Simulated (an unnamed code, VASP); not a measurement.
# H19C13O12 (amorphous polycarbonate of ethylene at 300 K): VASP beside the unnamed code

One calculation is typed for both programs; each brings its own data sets. How far apart do they land? The cell is taken from a series of runs on this material, whose earlier steps may have relaxed, scaled, displaced or heated it; both programs get it as it stands.

Calculated with the unnamed code; plane waves, with VASP 6.6.1 beside it; PBE with D3(BJ).

**1. Set-up**

The cell holds 176 atoms: 52 C, 48 O and 76 H. Its edges and angles: a = 12.616 Å, b = 12.616 Å, c = 12.616 Å, α = 90.0°, β = 90.0°, γ = 90.0°. As first built, before any earlier steps moved the atoms or strained the cell (in the runner's words): 2 polycarbonate of ethylene chains of 8 units placed at random, at 1.22 g/cm^3; overlaps pushed apart, then 20 ps at 800 K with MMFF94 bonds, angles, torsions, charges and radii (Halgren, J. Comput. Chem. 17, 490 (1996)) in harmonic and 12-6 forms; charges of ions scaled by 0.8. Snapshot after 30 ps at 300 K and fixed volume.

**2. VASP: single point, PBE with D3(BJ)**

A single point takes one fixed geometry, so differences don't come from the geometry; what else differs is listed under the comparison.

Lines of VASP's logs that name or quote its potential files are left out.

Input file INCAR:

```
SYSTEM = H19C13O12
PREC = Accurate
ENCUT = 600
EDIFF = 1E-06
NELM = 120
ISMEAR = 0
SIGMA = 0.01
LREAL = Auto
ALGO = Normal
GGA = PE
IVDW = 12
NBANDS = 409
LORBIT = 11
LWAVE = .FALSE.
LCHARG = .FALSE.
ISIF = 2
LASPH = .TRUE.
GGA_COMPAT = .FALSE.
EFERMI = MIDGAP
```

Input file POSCAR:

```
H19C13O12
1.0
   12.6157000000      0.0000000000      0.0000000000
    0.0000000000     12.6157000000      0.0000000000
    0.0000000000      0.0000000000     12.6157000000
C O H
52 48 76
Direct
    0.0820300000      0.4209900000      0.3521800000
    0.0634100000      0.6049000000      0.3954700000
    0.9768400000      0.6491300000      0.5584800000
    0.8860400000      0.7187700000      0.5118300000
    0.7449800000      0.6494500000      0.6026700000
    0.6079100000      0.5588900000      0.6934500000
    0.6642300000      0.4843300000      0.7779000000
    0.7670700000      0.3737000000      0.6706100000
    0.8339300000      0.2898800000      0.5211600000
    0.7971000000      0.1985200000      0.4461300000
    0.9427400000      0.0829800000      0.4701400000
    0.0829600000      0.9692200000      0.4952800000
    0.1379200000      0.0109300000      0.5926100000
    0.3020100000      0.0806000000      0.6377500000
    0.4761900000      0.1494800000      0.6741800000
    0.4823500000      0.2499700000      0.6041700000
    0.3488600000      0.3558800000      0.6656200000
    0.2270400000      0.4915900000      0.7109700000
    0.2587200000      0.5897100000      0.6504800000
    0.2885400000      0.7351900000      0.7600000000
    0.3114300000      0.8773600000      0.8660200000
    0.2499000000      0.9690300000      0.9085300000
    0.3067400000      0.9896300000      0.0866300000
    0.3446200000      0.0298600000      0.2638600000
    0.3857600000      0.1168100000      0.3327300000
    0.3384200000      0.2264300000      0.3136200000
    0.3553600000      0.8061400000      0.5189100000
    0.3990800000      0.7231400000      0.3606700000
    0.4809700000      0.6499600000      0.2093600000
    0.4420900000      0.6390700000      0.0976800000
[... 140 atom lines left out ...]
    0.6511600000      0.7683000000      0.3332700000
    0.5640000000      0.9361200000      0.3579400000
    0.6896300000      0.0033600000      0.3931400000
    0.5857500000      0.8042400000      0.5044300000
    0.6943700000      0.8771700000      0.5574700000
    0.5698100000      0.9320000000      0.5478600000
```

Input file KPOINTS:

```
Automatic mesh
0
Gamma
1 1 1
0 0 0
```

The projector-augmented-wave data sets are C, O and H (PBE family, release 64).

The run is started by

```sh
export OMP_NUM_THREADS=3
mpirun -np 1 vasp_gam
```

Numbers of over 12 decimals in the logs are rounded to 6 here.

Log:

```text
[banner, memory and clock lines left out]
running    1 mpi-ranks, on    1 nodes
[...]
Offloading initialized ...    1 GPUs detected
[...]
LDA part: xc-table for (Slater+PW92), standard interpolation
 POSCAR, INCAR and KPOINTS ok, starting setup
[...]
entering main loop
       N       E                     dE             d eps       ncg     rms          rms(c)
DAV:   1     0.509314117665E+04    0.50931E+04   -0.33811E+05   842   0.147E+03
DAV:   2    -0.586531458118E+03   -0.56797E+04   -0.54136E+04  1027   0.338E+02
DAV:   3    -0.113366832600E+04   -0.54714E+03   -0.54218E+03   996   0.109E+02
DAV:   4    -0.114635477049E+04   -0.12686E+02   -0.12621E+02  1028   0.178E+01
[...]
DAV:  19    -0.106636872138E+04    0.37970E-05   -0.51381E-06   940   0.572E-03    0.270E-03
DAV:  20    -0.106636871994E+04    0.14444E-05   -0.14240E-06   700   0.384E-03    0.190E-03
DAV:  21    -0.106636871934E+04    0.59887E-06   -0.83494E-07   668   0.307E-03
   1 F= -.10751441E+04 E0= -.10751441E+04  d E =0.000000E+00
```

Hardware: 1 × NVIDIA H100 80GB HBM3 (shared with other runs) with 1 MPI rank × 3 threads of AMD EPYC 7R13 (Zen 3), shared host.

OUTCAR, selected parts (step 2):

```text
  FREE ENERGIE OF THE ION-ELECTRON SYSTEM (eV)
  ---------------------------------------------------
  free  energy   TOTEN  =     -1075.1441297292 eV

  energy  without entropy=    -1075.1441297292  energy(sigma->0) =    -1075.14412973
```

The run ends at a pressure of 0.83 GPa, with forces up to 3.8 eV/Å.

**3. The unnamed code: single point, PBE with D3(BJ)**

The unnamed code runs on its default PAW (the set named soft_2) files.

The same cell, functional and mesh now go to the unnamed code, which takes its cutoff from its data sets.

Input file input.yaml:

```yaml
crystal:
  lattice:
    - [12.6157, 0.0, 0.0]
    - [0.0, 12.6157, 0.0]
    - [0.0, 0.0, 12.6157]
  atoms:
    - { symbol: C, position: [0.08203, 0.42099, 0.35218] }
    - { symbol: O, position: [0.09033, 0.52785, 0.32341] }
    - { symbol: C, position: [0.06341, 0.6049, 0.39547] }
    - { symbol: O, position: [0.09505, 0.69406, 0.39076] }
    - { symbol: O, position: [0.0067, 0.56803, 0.48022] }
    - { symbol: C, position: [0.97684, 0.64913, 0.55848] }
    - { symbol: C, position: [0.88604, 0.71877, 0.51183] }
    - { symbol: O, position: [0.78367, 0.66246, 0.50528] }
    - { symbol: C, position: [0.74498, 0.64945, 0.60267] }
    - { symbol: O, position: [0.77216, 0.69432, 0.6852] }
    - { symbol: O, position: [0.6646, 0.57981, 0.59526] }
    - { symbol: C, position: [0.60791, 0.55889, 0.69345] }
    - { symbol: C, position: [0.66423, 0.48433, 0.7779] }
    - { symbol: O, position: [0.68591, 0.37453, 0.74043] }
    - { symbol: C, position: [0.76707, 0.3737, 0.67061] }
    - { symbol: O, position: [0.82832, 0.44607, 0.64892] }
    - { symbol: O, position: [0.76585, 0.28702, 0.61152] }
    - { symbol: C, position: [0.83393, 0.28988, 0.52116] }
    - { symbol: C, position: [0.7971, 0.19852, 0.44613] }
    - { symbol: O, position: [0.8349, 0.09758, 0.48393] }
    - { symbol: C, position: [0.94274, 0.08298, 0.47014] }
    - { symbol: O, position: [0.99943, 0.14887, 0.43265] }
    - { symbol: O, position: [0.97398, 0.99117, 0.51531] }
    - { symbol: C, position: [0.08296, 0.96922, 0.49528] }
    - { symbol: C, position: [0.13792, 0.01093, 0.59261] }
    - { symbol: O, position: [0.25056, 0.01121, 0.57346] }
    - { symbol: C, position: [0.30201, 0.0806, 0.63775] }
    - { symbol: O, position: [0.26118, 0.14218, 0.6995] }
    - { symbol: O, position: [0.40698, 0.07207, 0.61774] }
    - { symbol: C, position: [0.47619, 0.14948, 0.67418] }
[... 140 atom lines left out ...]
    - { symbol: H, position: [0.65116, 0.7683, 0.33327] }
    - { symbol: H, position: [0.564, 0.93612, 0.35794] }
    - { symbol: H, position: [0.68963, 0.00336, 0.39314] }
    - { symbol: H, position: [0.58575, 0.80424, 0.50443] }
    - { symbol: H, position: [0.69437, 0.87717, 0.55747] }
    - { symbol: H, position: [0.56981, 0.932, 0.54786] }
kpoints:
  mp_grid: { grid: [1, 1, 1] }
hamiltonian:
  xc: pbe
  dispersion: d3bj
scf:
  occupations: { method: fixed }
output:
  forces: true
  stress: true
  populations: true
  dos:
    method: { smearing: { sigma: 0.08 } }
    de: 0.1
    projected: { site_lists: { C: [C], H: [H], O: [O] } }
  eigenvalues: true
  write_density: true
  write_potential: true
  volumetric_format: npy
```

The run is started by

```sh
dft run input.yaml --threads 8 --pin off --max-ram 15872MiB --backend cpu --events-out ev --progress --plain --runs-dir out
```

Log:

```text
Engine: dft, aarch64-unknown-linux-gnu
Pseudopotentials: kind: paw
Pseudopotential: C, paw, valence charge 4, recommended cutoff 420 eV (normal), C.paw
Pseudopotential: O, paw, valence charge 6, recommended cutoff 420 eV (normal), O.paw
Pseudopotential: H, paw, valence charge 1, recommended cutoff 420 eV (normal), H.paw
Functional definition: PBE
  parameter kappa = 0.804
  parameter beta = 0.066725
  exchange = pbe_x(kappa = kappa, mu = beta*pi^2/3)
  correlation = pbe_c(beta = beta)
Crystal: 176 atoms, lattice volume = 2007.863 Å³
Basis set: ecut = 420 eV, 39127 PW (Γ), exchange–correlation on 180×180×180 points (8 copies of the dense FFT grid, shifted against one another)
Bands: 462, of which v1, the nominal top of the filled ones, is band 286 counted from 1 (285 counted from 0)
Symmetry: 1 space group operations
Space group: P1 (ITA 1), of the structure as read, at distance tolerance 1.3e-4 Å
k-points: 1
Non-local potential: C, projectors of the file, l = 0: 2, l = 1: 2, l = 2: 1
Non-local potential: O, projectors of the file, l = 0: 2, l = 1: 2, l = 2: 1
Non-local potential: H, projectors of the file, l = 0: 2, l = 1: 1
PAW form: soft (Blöchl's): semilocal exchange-correlation on the pseudo side does not see the compensation charge
PAW one-centre angular grid: C, 110 points (default); XC on 64 Gauss nodes
PAW one-centre angular grid: O, 110 points (default); XC on 64 Gauss nodes
PAW one-centre angular grid: H, 110 points (default); XC on 64 Gauss nodes
Initial density: superposition of atomic densities (neutral atoms: chi_scale 0, normalization atom), corrected by the library's trained network
Initial wavefunctions: pseudopotential atomic-orbital guess
Functional: x = pbe(κ = 0.804, μ = 0.219515), c = pbe(β = 0.066725)
SCF iter   1: F=—  HF=-41474.363734 eV  |F-HF|=—  |Δ(HF+E_count)|=         —  Δρ=4.76e-3  dr2=5.14e-1  ethr=1.77e-3  ⟨swp⟩=5.0  Hψ=1614  notcnv=0  defer=172
preconditioner: auto → Resta (q_TF=auto, 2.213 Å⁻¹)  ε∞=2.4  [insulator: Δε(μ)=5.029 eV  Ē_g=16.933 eV  n_scr=364 (ndim 8)  ℏωp=19.8 eV  f_vac=0.311  ε∞_Penn≈2.4]
SCF iter   2: F=—  HF=-41474.276824 eV  |F-HF|=—  |Δ(HF+E_count)|=   8.69e-2  Δρ=2.42e-3  dr2=1.15e-1  ethr=8.98e-5  ⟨swp⟩=2.0  Hψ=773  notcnv=0  defer=174
SCF iter   3: F=—  HF=-41474.280447 eV  |F-HF|=—  |Δ(HF+E_count)|=   3.62e-3  Δρ=1.44e-3  dr2=4.69e-2  ethr=2.01e-5  ⟨swp⟩=4.0  Hψ=576  notcnv=0  defer=174
SCF iter   4: F=—  HF=-41474.273648 eV  |F-HF|=—  |Δ(HF+E_count)|=   6.80e-3  Δρ=4.86e-4  dr2=6.15e-3  ethr=8.19e-6  ⟨swp⟩=4.0  Hψ=572  notcnv=0  defer=174
SCF iter   5: F=—  HF=-41474.272799 eV  |F-HF|=—  |Δ(HF+E_count)|=   8.49e-4  Δρ=1.95e-4  dr2=9.53e-4  ethr=1.07e-6  ⟨swp⟩=3.0  Hψ=574  notcnv=0  defer=174
SCF iter   6: F=—  HF=-41474.272640 eV  |F-HF|=—  |Δ(HF+E_count)|=   1.59e-4  Δρ=1.03e-4  dr2=2.03e-4  ethr=1.67e-7  ⟨swp⟩=2.0  Hψ=577  notcnv=0  defer=174
SCF iter   7: F=—  HF=-41474.272568 eV  |F-HF|=—  |Δ(HF+E_count)|=   7.15e-5  Δρ=3.07e-5  dr2=1.78e-5  ethr=3.54e-8  ⟨swp⟩=2.0  Hψ=573  notcnv=0  defer=173
SCF iter   8: F=—  HF=-41474.273041 eV  |F-HF|=—  |Δ(HF+E_count)|=   4.73e-4  Δρ=1.80e-5  dr2=5.97e-6  ethr=3.11e-9  ⟨swp⟩=2.0  Hψ=747  notcnv=0  defer=174
SCF iter   9: F=—  HF=-41474.273040 eV  |F-HF|=—  |Δ(HF+E_count)|=   1.11e-6  Δρ=4.84e-6  dr2=5.17e-7  ethr=1.04e-9  ⟨swp⟩=2.0  Hψ=574  notcnv=0  defer=174
SCF iter  10: F=-41474.273040 eV  HF=-41474.273040 eV  |F-HF|=3.74e-8  |Δ(HF+E_count)|=   1.50e-8  Δρ=2.08e-6  dr2=9.68e-8  ethr=1.75e-11  ⟨swp⟩=20.0  Hψ=4320  notcnv=0
SCF 1 converged in 10 iterations: F = -41474.273040 eV  dr2 = 9.68e-8
  greatest PAW one-centre occupation: 0.879 electrons in one spin orbital (limit 2), on the O atom at site 21 (counted from 0), in its partial waves of l = 0
[...]
--- Stress (GPa, compression-positive) ---
        0.362987      -0.334570      -0.817989
       -0.334569       1.340377      -0.091932
       -0.817989      -0.091932      -0.182220
  P = ⅓ Tr σ = 0.5070 GPa (5.070 kbar)
--- Band table (eV) ---
  k-point 0: bands = [... 282 lower, -1.4445, -1.4371, -1.3924, -1.3711, 3.8061, 4.2372, 4.2902, 4.3193, ... 172 higher]
--- Löwdin populations: 176 sites ---
  site symbol       q [e]
     0      C      4.2076
     1      O      6.2540
     2      C      3.3007
     3      O      6.4118
     4      O      6.3095
     5      C      4.0607
     6      C      4.0831
     7      O      6.2623
     8      C      3.2890
     9      O      6.4566
    10      O      6.2679
    11      C      4.0738
    12      C      4.0861
    13      O      6.2845
    14      C      3.2907
    15      O      6.4563
    16      O      6.2678
    17      C      4.0730
    18      C      4.0480
    19      O      6.2808
    20      C      3.2866
    21      O      6.4152
    22      O      6.2632
    23      C      4.0498
[...]
168      H      0.7980
   169      H      0.8235
   170      H      0.8013
   171      H      0.8392
   172      H      0.8204
   173      H      0.8370
   174      H      0.8192
   175      H      0.7925
  spilling = 0.012932 (of n_electrons = 572.000000)
```

The job ended after 24 s (8 threads of Arm Neoverse V1, shared host; peak memory 2.8 GiB).

**4. Differences**

Known differences besides the potentials themselves: fixed occupations in the unnamed code, narrow Gaussian smearing in VASP; the cutoff is 420 eV in the unnamed code and 600 eV in VASP (PREC = Accurate, projectors in real space). Total energies have different zeros and are not compared.

Both answers:

```csv
quantity,unnamed code,VASP,difference
pressure (GPa),0.51,0.83,-0.33
gap on the k mesh (eV),5.177,5.160,+0.017
```

Forces on 10 of the 176 atoms, those with the largest forces and the largest differences (eV/Å; atoms numbered as in POSCAR):

```csv
atom,"unnamed code x, y, z","VASP x, y, z"
C36,"-1.048, 2.445, -1.280","-1.142, 2.347, -1.351"
C37,"1.359, -2.120, 2.608","1.726, -2.270, 2.574"
C39,"-2.935, 0.128, 1.709","-2.982, 0.025, 1.815"
C44,"2.744, 0.368, -0.552","2.804, 0.290, -0.564"
C46,"1.089, 0.068, -2.769","1.115, 0.110, -2.619"
O54,"0.382, 1.416, -0.840","0.560, 1.933, -0.860"
O63,"1.042, 0.695, -0.890","1.371, 1.081, -1.108"
O73,"-2.300, 1.240, 0.643","-2.414, 1.359, 0.641"
O87,"-0.436, 1.333, -0.777","-0.926, 1.541, -0.790"
O96,"0.486, 0.121, 3.169","0.358, 0.070, 2.853"
```

The forces differ by 107 meV/Å r.m.s., which is 12.5 % of the r.m.s. force of 0.856 eV/Å (both taken over all components). A gap on the mesh is an upper bound, since the band edges may lie between its points.

**5. Results**

| Item | Value |
| --- | --- |
| r.m.s. force difference (single point, PBE with D3(BJ)) | 13 % of the r.m.s. force |

What this shows: The r.m.s. force difference is 13 % of the r.m.s. force (single point, PBE with D3(BJ)), beyond the 3 % picked in this series as the mark of a large difference. What causes the difference of the single point, PBE with D3(BJ) pair stays open here. How closely two codes agree says nothing of how well the functional describes the real material.

[Lines on the potential files, build, host, timing and source positions are cut from VASP's logs without a mark.]

[Logs are printed without paths, hosts, clocks, repeated set-up lines and the standing remarks that a program may print on its own settings, such as how far it seeks lower states.]

[Hosts, paths, dates, database ids (printed as entryN), source tags and the programs' standing remarks are cut or masked in the printed files.]

[VASP runs that did not converge can be left out without a line of their own.]

[The MMFF94 radii named for the starting cell were scaled by 0.96; in molecules described by MMFF94, hydrogen bound to N, O or S took a small fixed 12-6 site in their place.]
